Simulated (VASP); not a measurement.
NaWO3: band structure with revTPSS

The system is NaWO3.

```xyz
5
Lattice="3.8600 0.0000 0.0000 0.0000 3.8600 0.0000 0.0000 0.0000 3.8600" Properties=species:S:1:pos:R:3 pbc="T T T"
W     1.9300    1.9300    1.9300
Na    0.0000    0.0000    0.0000
O     1.9300    0.0000    1.9300
O     0.0000    1.9300    1.9300
O     1.9300    1.9300    0.0000
```

```yaml
Program: VASP 6.6.1
Task: band structure
Functional: revTPSS
Potentials_or_basis: VASP PAW PBE potentials, release 64 (W_sv, Na_pv, O_h)
Cutoff: 900 eV
k_mesh: 7 × 7 × 7
Occupations: fermi-dirac, width 0.05 eV
Spin: no spin polarisation
Further_INCAR_settings: ALGO = Normal; EDIFF = 1e-06
```

```json
{
 "Pressure": "7.5 GPa",
 "Band gap along the path": "none (metal or under the smearing width)"
}
```

Levels at the corners of the path, in eV from the Fermi level:
| point | band 16 | band 17 | band 18 | band 19 | band 20 | band 21 | band 22 | band 23 |
| --- | --- | --- | --- | --- | --- | --- | --- | --- |
| Γ | -4.03 | -3.64 | -3.64 | -3.64 | -1.34 | -1.34 | -1.34 | 2.55 |
| X | -5.40 | -4.43 | -3.75 | -3.75 | -1.25 | 1.90 | 1.90 | 3.79 |
| X | -5.40 | -4.43 | -3.75 | -3.75 | -1.25 | 1.90 | 1.90 | 3.79 |
| M | -4.89 | -4.89 | -4.71 | -2.84 | 1.94 | 1.94 | 3.27 | 5.02 |
| M | -4.89 | -4.89 | -4.71 | -2.84 | 1.94 | 1.94 | 3.27 | 5.02 |
| Γ | -4.03 | -3.64 | -3.64 | -3.64 | -1.34 | -1.34 | -1.34 | 2.55 |
| Γ | -4.03 | -3.64 | -3.64 | -3.64 | -1.34 | -1.34 | -1.34 | 2.55 |
| R | -8.09 | -2.81 | -2.81 | -2.81 | 3.31 | 3.31 | 3.31 | 5.24 |
| R | -8.09 | -2.81 | -2.81 | -2.81 | 3.31 | 3.31 | 3.31 | 5.24 |
| X | -5.40 | -4.43 | -3.75 | -3.75 | -1.25 | 1.90 | 1.90 | 3.79 |
| M | -4.89 | -4.89 | -4.71 | -2.84 | 1.94 | 1.94 | 3.27 | 5.02 |
| R | -8.09 | -2.81 | -2.81 | -2.81 | 3.31 | 3.31 | 3.31 | 5.24 |

Wall time 8.3 min on 1 thread of AMD EPYC 9R14 (Zen 4), with other jobs on the host, peak memory 0.26 GiB.

Caveat: the cutoff is under 1.25 times the usual one of these potentials, so pressure, stress and relaxed cells hold a basis-set (Pulay) error; the PAW data sets were made with another functional, which shifts forces and pressure a little; spin-orbit coupling is left out, which moves the levels of the heavy elements; an odd number of electrons without spin polarisation forces a metal; a magnetic or distorted state may lie lower.
